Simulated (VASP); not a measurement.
# YIn (P4/mmm) in VASP: further runs

YIn is run at these levels: PBEsol; tasks: single point.

All numbers are computed with VASP 6.6.1; they aren't measurements. Logs are shortened: lines on timing, memory, paths and dates and some standing lists are left out, and cuts for length are marked.

## Step 1: The cell of the first run

Symmetry: P4/mmm, No. 123, tetragonal system. Conventional cell: a = 3.810 Å, b = 3.810 Å, c = 3.877 Å, α = 90.00°, β = 90.00°, γ = 90.00°. Y (site symmetry 4/mmm) has 8 In at 3.32 Å and 6 Y at 3.81 to 3.88 Å within 4.4 Å. In (site symmetry 4/mmm) has 8 Y at 3.32 Å and 6 In at 3.81 to 3.88 Å within 4.4 Å.

## Step 2: Single point, PBEsol (strain +0.0175 x Voigt [0, 1, 0, 0, 0, 0])

Contents of INCAR:

```
SYSTEM = YIn
PREC = Accurate ; ENCUT = 520
EDIFF = 1E-6 ; ISMEAR = 0
SIGMA = 0.15 ; LREAL = .FALSE.
LASPH = .TRUE. ; NELM = 100
ALGO = Fast ; ISIF = 2
LWAVE = .FALSE. ; LCHARG = .TRUE.
GGA = PS ; LELF = .TRUE.
LVHAR = .TRUE. ; NBANDS = 19
```

Contents of KPOINTS:

```
Automatic mesh
0
G
  12 12 12
  0 0 0
```

Contents of POSCAR:

```
YIn
1.0
    3.8100000000      0.0000000000      0.0000000000
    0.0000000000      3.8766750000      0.0000000000
    0.0000000000      0.0000000000      3.8100000000
Y In
1 1
Direct
    0.5000000000      0.5000000000      0.5000000000
    0.0000000000      0.0000000000      0.0000000000
```

Potentials or basis: VASP PAW PBE potentials, release 64 (Y_sv, In_d).

Started as:

```
cat potpaw_PBE.64/Y_sv/POTCAR potpaw_PBE.64/In_d/POTCAR > POTCAR
mpirun -np 1 vasp_std > vasp.out
```

OUTCAR:

```text
SYSTEM = YIn
   PREC = Accurate
   ENCUT = 520
   EDIFF = 1E-6
   ISMEAR = 0
   LREAL = .FALSE.
   LASPH = .TRUE.
   NELM = 100
   ISIF = 2
   GGA = PS

 ion  position               nearest neighbor table
   1  0.500  0.500  0.500-   2 3.32   2 3.32   2 3.32   2 3.32   2 3.32   2 3.32   2 3.32   2 3.32

   2  0.000  0.000  0.000-   1 3.32   1 3.32   1 3.32   1 3.32   1 3.32   1 3.32   1 3.32   1 3.32

  LATTYP: Found a simple tetragonal cell.
 ALAT       =     3.8100000000
 C/A-ratio  =     1.0175000000

  Lattice vectors:

 A1 = (  -3.8100000000,   0.0000000000,   0.0000000000)
 A2 = (   0.0000000000,   0.0000000000,   3.8100000000)
 A3 = (   0.0000000000,   3.8766750000,   0.0000000000)

Analysis of symmetry for initial positions (statically):
=====================================================================
 Subroutine PRICEL returns:
 Original cell was already a primitive cell.

 Routine SETGRP: Setting up the symmetry group for a
 simple tetragonal supercell.

 Subroutine GETGRP returns: Found 16 space group operations
 (whereof 16 operations were pure point group operations)
 out of a pool of 16 trial point group operations.

The static configuration has the point symmetry D_4h.

Analysis of symmetry for dynamics (positions and initial velocities):
=====================================================================
 Subroutine PRICEL returns:
 Original cell was already a primitive cell.

 Routine SETGRP: Setting up the symmetry group for a
 simple tetragonal supercell.

 Subroutine GETGRP returns: Found 16 space group operations
 (whereof 16 operations were pure point group operations)
 out of a pool of 16 trial point group operations.

The dynamic configuration has the point symmetry D_4h.

 Subroutine INISYM returns: Found 16 space group operations
 (whereof 16 operations are pure point group operations),
 and found     1 'primitive' translations

----------------------------------------------------------------------------------------

                                     Primitive cell

  volume of cell :      56.2742

  direct lattice vectors                    reciprocal lattice vectors
     3.810000000  0.000000000  0.000000000     0.262467192  0.000000000  0.000000000
     0.000000000  3.876675000  0.000000000     0.000000000  0.257953014  0.000000000
     0.000000000  0.000000000  3.810000000     0.000000000  0.000000000  0.262467192

  length of vectors
     3.810000000  3.876675000  3.810000000     0.262467192  0.257953014  0.262467192

  position of ions in fractional coordinates (direct lattice)
     0.500000000  0.500000000  0.500000000
     0.000000000  0.000000000  0.000000000

  ion indices of the primitive-cell ions
   primitive index   ion index
                 1           1
                 2           2

----------------------------------------------------------------------------------------

 KPOINTS: Automatic mesh

Automatic generation of k-mesh.
 Grid dimensions read from file:
 generate k-points for:   12   12   12

 Generating k-lattice:

  Cartesian coordinates                     Fractional coordinates (reciprocal lattice)
     0.021872266  0.000000000  0.000000000     0.083333333  0.000000000  0.000000000
     0.000000000  0.021496084  0.000000000     0.000000000  0.083333333  0.000000000
     0.000000000  0.000000000  0.021872266     0.000000000  0.000000000  0.083333333

  Length of vectors
     0.021872266  0.021496084  0.021872266

  Shift w.r.t. Gamma in fractional coordinates (k-lattice)
     0.000000000  0.000000000  0.000000000

 Subroutine IBZKPT returns following result:
 ===========================================

 Found    196 irreducible k-points:

 Following reciprocal coordinates:
            Coordinates               Weight
  0.000000  0.000000  0.000000      1.000000
  0.083333  0.000000  0.000000      4.000000
  0.166667  0.000000  0.000000      4.000000
  0.250000  0.000000  0.000000      4.000000
  0.333333  0.000000  0.000000      4.000000
  0.416667  0.000000  0.000000      4.000000
[... 16 lines left out ...]
  0.083333  0.250000  0.000000      8.000000
  0.166667  0.250000  0.000000      8.000000
 [... further k-points ...]
   k-points           NKPTS =    196   k-points in BZ     NKDIM =    196   number of bands    NBANDS=     19
   number of dos      NEDOS =    301   number of ions     NIONS =      2
   total plane-waves  NPLWV =  23520
   dimension x,y,z NGX =    28 NGY =   30 NGZ =   28
   dimension x,y,z NGXF=    56 NGYF=   60 NGZF=   56
   ions per type =               1   1
   NGX,Y,Z   is equivalent  to a cutoff of  12.22, 12.87, 12.22 a.u.
   NGXF,Y,Z  is equivalent  to a cutoff of  24.44, 25.73, 24.44 a.u.
 SYSTEM =  YIn
   PREC   = accura    normal or accurate (medium, high low for compatibility)
   ISTART =      0    job   : 0-new  1-cont  2-samecut
   ICHARG =      2    charge: 1-file 2-atom 10-const
   ISPIN  =      1    spin polarized calculation?
   LNONCOLLINEAR =      F non collinear calculations
   LSORBIT =      F    spin-orbit coupling
   LASPH  =      T    aspherical Exc in radial PAW
   ENCUT  =  520.0 eV  38.22 Ry    6.18 a.u.   7.08  7.21  7.08*2*pi/ulx,y,z
   NELM   =    100;   NELMIN=  2; NELMDL= -5     # of ELM steps
   EDIFF  = 0.1E-05   stopping-criterion for ELM
   LREAL  =      F    real-space projection
[... 7 lines left out ...]
   TEBEG  =    0.0;   TEEND  =   0.0 temperature during run
   PSTRESS=    0.0 pullay stress
   NELECT =      24.0000    total number of electrons
   NUPDOWN=      -1.0000    fix difference up-down
   EMIN   =  10.00;   EMAX   =-10.00  energy-range for DOS
   EFERMI =   0.00;   METHOD = LEGACY
   ISMEAR =     0;   SIGMA  =   0.15  broadening in eV -4-tet -1-fermi 0-gaus
   EFERMI_NEDOS =   21; number of points for ismear=-14 and -15
   IALGO  =     68    algorithm
   IMIX   =      4    mixing-type and parameters
     AMIX     =   0.40;   BMIX     =  1.00
     AMIX_MAG =   1.60;   BMIX_MAG =  1.00
  volume/ion in A,a.u.               =      28.14       189.88
  Fermi-wavevector in a.u.,A,eV,Ry     =   1.232278  2.328668 20.660580  1.518510
  Thomas-Fermi vector in A             =   2.367055
   LORBIT       =      0    0 simple, 1 ext, 2 COOP (PROOUT), +10 PAW based schemes
   GGA     = PS    functional components
   LHFCALC =     F    Hartree Fock is set to
   AEXX    =    0.0000 exact exchange contribution
   IVDW    =     0    specifies the selected vdW correction
   LEPSILON=     F    determine dielectric tensor
   LRPA    =     F    only Hartree local field effects (RPA)
 non-spin polarized calculation
 RMM-DIIS sequential band-by-band and
 Gauss-broadening in eV      SIGMA  =   0.15
  energy-cutoff  :      520.00
  volume of cell :       56.27
 maximum number of plane-waves:      1536
   NGX = 15   NGY = 15   NGZ = 15

 number of electron      23.9999986 magnetization

 Free energy of the ion-electron system (eV)
  ---------------------------------------------------
  ext. energy  EPLUGINS =         0.00000000
  ---------------------------------------------------
  free energy    TOTEN  =       -10.82936233 eV

  energy without entropy =      -10.81506831  energy(sigma->0) =      -10.82221532

 E-fermi :   5.3846     XC(G=0): -10.1293

 val. band max:        5.3759840526   @ k =   0.0833   0.3333   0.0000
 cond. band min:       5.3876813253   @ k =   0.3333   0.3333   0.3333
 fundamental gap:      0.0116972727
 Fermi energy:         5.3846285896

 k-point     1 :       0.0000    0.0000    0.0000
  band No.  band energies     occupation
      1     -37.6927      2.00000
      2     -17.6355      2.00000
      3     -17.6160      2.00000
      4     -17.6160      2.00000
      5      -8.8996      2.00000
      6      -8.8909      2.00000
[... 11 lines left out ...]
     18       8.6868      0.00000
     19      11.2472      0.00000

 k-point     2 :       0.0833    0.0000    0.0000
  band No.  band energies     occupation
      1     -37.6921      2.00000
      2     -17.6346      2.00000
      3     -17.6286      2.00000
      4     -17.6151      2.00000
      5      -8.8950      2.00000
      6      -8.8869      2.00000
[... 11 lines left out ...]
     18       9.2407      0.00000
     19      11.6916      0.00000

 k-point     3 :       0.1667    0.0000    0.0000
  band No.  band energies     occupation
      1     -37.6902      2.00000
      2     -17.6628      2.00000
      3     -17.6321      2.00000
      4     -17.6127      2.00000
      5      -8.8908      2.00000
      6      -8.8675      2.00000
[... 11 lines left out ...]
     18      10.0041      0.00000
     19      12.4445      0.00000

 k-point     4 :       0.2500    0.0000    0.0000
  band No.  band energies     occupation
      1     -37.6876      2.00000
      2     -17.7090      2.00000
      3     -17.6286      2.00000
      4     -17.6093      2.00000
      5      -8.8874      2.00000
      6      -8.8387      2.00000
[... 11 lines left out ...]
     18      10.8295      0.00000
     19      12.9248      0.00000

 k-point     5 :       0.3333    0.0000    0.0000
  band No.  band energies     occupation
      1     -37.6850      2.00000
      2     -17.7547      2.00000
      3     -17.6252      2.00000
      4     -17.6059      2.00000
      5      -8.8844      2.00000
      6      -8.8422      2.00000
[... 11 lines left out ...]
     18      11.7194      0.00000
     19      12.3368      0.00000
[... 334 lines left out ...]
      2     -17.7935      2.00000
      3     -17.6579      2.00000
      4     -17.5986      2.00000
      5      -8.8666      2.00000
      6      -8.8633      2.00000
[... 11 lines left out ...]
     18      11.6381      0.00000
     19      12.4754      0.00000

 k-point    22 :       0.0000    0.2500    0.0000
  band No.  band energies     occupation
      1     -37.6886      2.00000
      2     -17.7151      2.00000
      3     -17.6107      2.00000
      4     -17.6107      2.00000
      5      -8.8942      2.00000
      6      -8.8398      2.00000
[... 11 lines left out ...]
     18      10.8148      0.00000
     19      13.0020      0.00000

 k-point    23 :       0.0833    0.2500    0.0000
  band No.  band energies     occupation
      1     -37.6879      2.00000
      2     -17.7137      2.00000
      3     -17.6227      2.00000
      4     -17.6096      2.00000
      5      -8.8888      2.00000
      6      -8.8371      2.00000
[... 11 lines left out ...]
     18      11.0040      0.00000
     19      13.0964      0.00000

 k-point    24 :       0.1667    0.2500    0.0000
  band No.  band energies     occupation
      1     -37.6861      2.00000
      2     -17.7099      2.00000
      3     -17.6553      2.00000
      4     -17.6067      2.00000
      5      -8.8763      2.00000
      6      -8.8455      2.00000
[... 11 lines left out ...]
     18      11.4000      0.00000
     19      13.1160      0.00000

 [... further k-points ...]
[... 5 lines left out ...]
  --------------------------------------------------------------------------------------
  -------------------------------------------------------------------------------------
  Total       -1.7907880     -1.8381764     -1.7907880     -0.0000000      0.0000000      0.0000000
  in kB      -50.9853513    -52.3345410    -50.9853513     -0.0000000      0.0000000      0.0000000
  external PRESSURE =     -51.4350812 kB  Pullay stress =       0.0000000 kB

 VOLUME and BASIS-vectors are now :
 -----------------------------------------------------------------------------
  energy-cutoff  :      520.00
  volume of cell :       56.27
      direct lattice vectors                 reciprocal lattice vectors
     3.810000000  0.000000000  0.000000000     0.262467192  0.000000000  0.000000000
     0.000000000  3.876675000  0.000000000     0.000000000  0.257953014  0.000000000
     0.000000000  0.000000000  3.810000000     0.000000000  0.000000000  0.262467192

 POSITION                                       TOTAL-FORCE (eV/Angst)
 -----------------------------------------------------------------------------------
      1.90500      1.93834      1.90500         0.000000      0.000000      0.000000
      0.00000      0.00000      0.00000         0.000000      0.000000      0.000000
 -----------------------------------------------------------------------------------
    total drift:                               -0.000000      0.000000      0.000000

  FREE ENERGIE OF THE ION-ELECTRON SYSTEM (eV)
  ---------------------------------------------------
  free  energy   TOTEN  =       -10.8293623318 eV

  energy  without entropy=      -10.8150683140  energy(sigma->0) =      -10.82221532
```

Wall time 6.8 min (1 thread of Intel Xeon 8259CL, shared host); peak memory 0.36 GiB.

What came out:

| Property | Result |
| --- | --- |
| Free energy | -10.8294 eV |
| Pressure | -5.1 GPa |
| Band gap on the k mesh | zero (bands 12 and 13 overlap by 2.59 eV) |

Caveat: the cell differs from its parent crystal (strain +0.0175 x Voigt [0, 1, 0, 0, 0, 0]); the cell stands under tension; the PAW data sets were made with another functional, which shifts forces and pressure a little; spin-orbit coupling is left out, which moves the levels of the heavy elements.

## Step 3: Single point, PBEsol (strain +0.0200 x Voigt [0, 1, 0, 0, 0, 0])

Contents of INCAR:

```
SYSTEM = YIn
ALGO = Fast ; EDIFF = 1E-6
ENCUT = 520 ; GGA = PS
ISIF = 2 ; ISMEAR = 0
LASPH = .TRUE. ; LCHARG = .FALSE.
LREAL = .FALSE. ; LWAVE = .FALSE.
NBANDS = 19 ; NELM = 80
PREC = Accurate ; SIGMA = 0.15
```

Contents of KPOINTS:

```
k-points
0
G
  12 12 12
  0 0 0
```

Contents of POSCAR:

```
YIn
1.0
    3.8100000000      0.0000000000      0.0000000000
    0.0000000000      3.8862000000      0.0000000000
    0.0000000000      0.0000000000      3.8100000000
Y In
1 1
Direct
    0.5000000000      0.5000000000      0.5000000000
    0.0000000000      0.0000000000      0.0000000000
```

Potentials or basis: VASP PAW PBE potentials, release 64 (Y_sv, In_d).

Started as:

```
cat potpaw_PBE.64/Y_sv/POTCAR potpaw_PBE.64/In_d/POTCAR > POTCAR
mpirun -np 1 vasp_std > vasp.out
```

Run time: 7.2 min. Hardware: 1 thread of Intel Xeon 8259CL, shared host; peak memory 0.36 GiB.

Results (log left out):

```
Free energy            : -10.8249 eV
Pressure               : -5.2 GPa
Band gap on the k mesh : zero (bands 12 and 13 overlap by 2.57 eV)
```

Stress tensor (GPa, compression positive):
```
-5.19  0.00  0.00
 0.00 -5.34  0.00
 0.00  0.00 -5.19
```

Levels at points of the mesh, in eV from the Fermi level:
```tsv
k point	band 10	band 11	band 12	band 13	band 14	band 15
(0.00, 0.00, 0.00)	-7.79	-0.28	-0.27	2.56	2.91	2.91
(0.50, 0.00, 0.00)	-5.58	-3.94	0.17	0.47	0.72	3.26
(0.00, 0.50, 0.00)	-5.71	-3.98	0.12	0.69	0.69	3.34
(0.50, 0.50, 0.00)	-5.13	-1.50	-1.42	-0.47	2.04	2.11
(0.50, 0.00, 0.50)	-5.01	-1.40	-1.40	-0.38	1.93	1.93
(0.50, 0.50, 0.50)	-2.68	-2.31	-2.31	-2.31	3.42	3.46
```

Caveat: the cell differs from its parent crystal (strain +0.0200 x Voigt [0, 1, 0, 0, 0, 0]); the cell stands under tension; the PAW data sets were made with another functional, which shifts forces and pressure a little; spin-orbit coupling is left out, which moves the levels of the heavy elements.
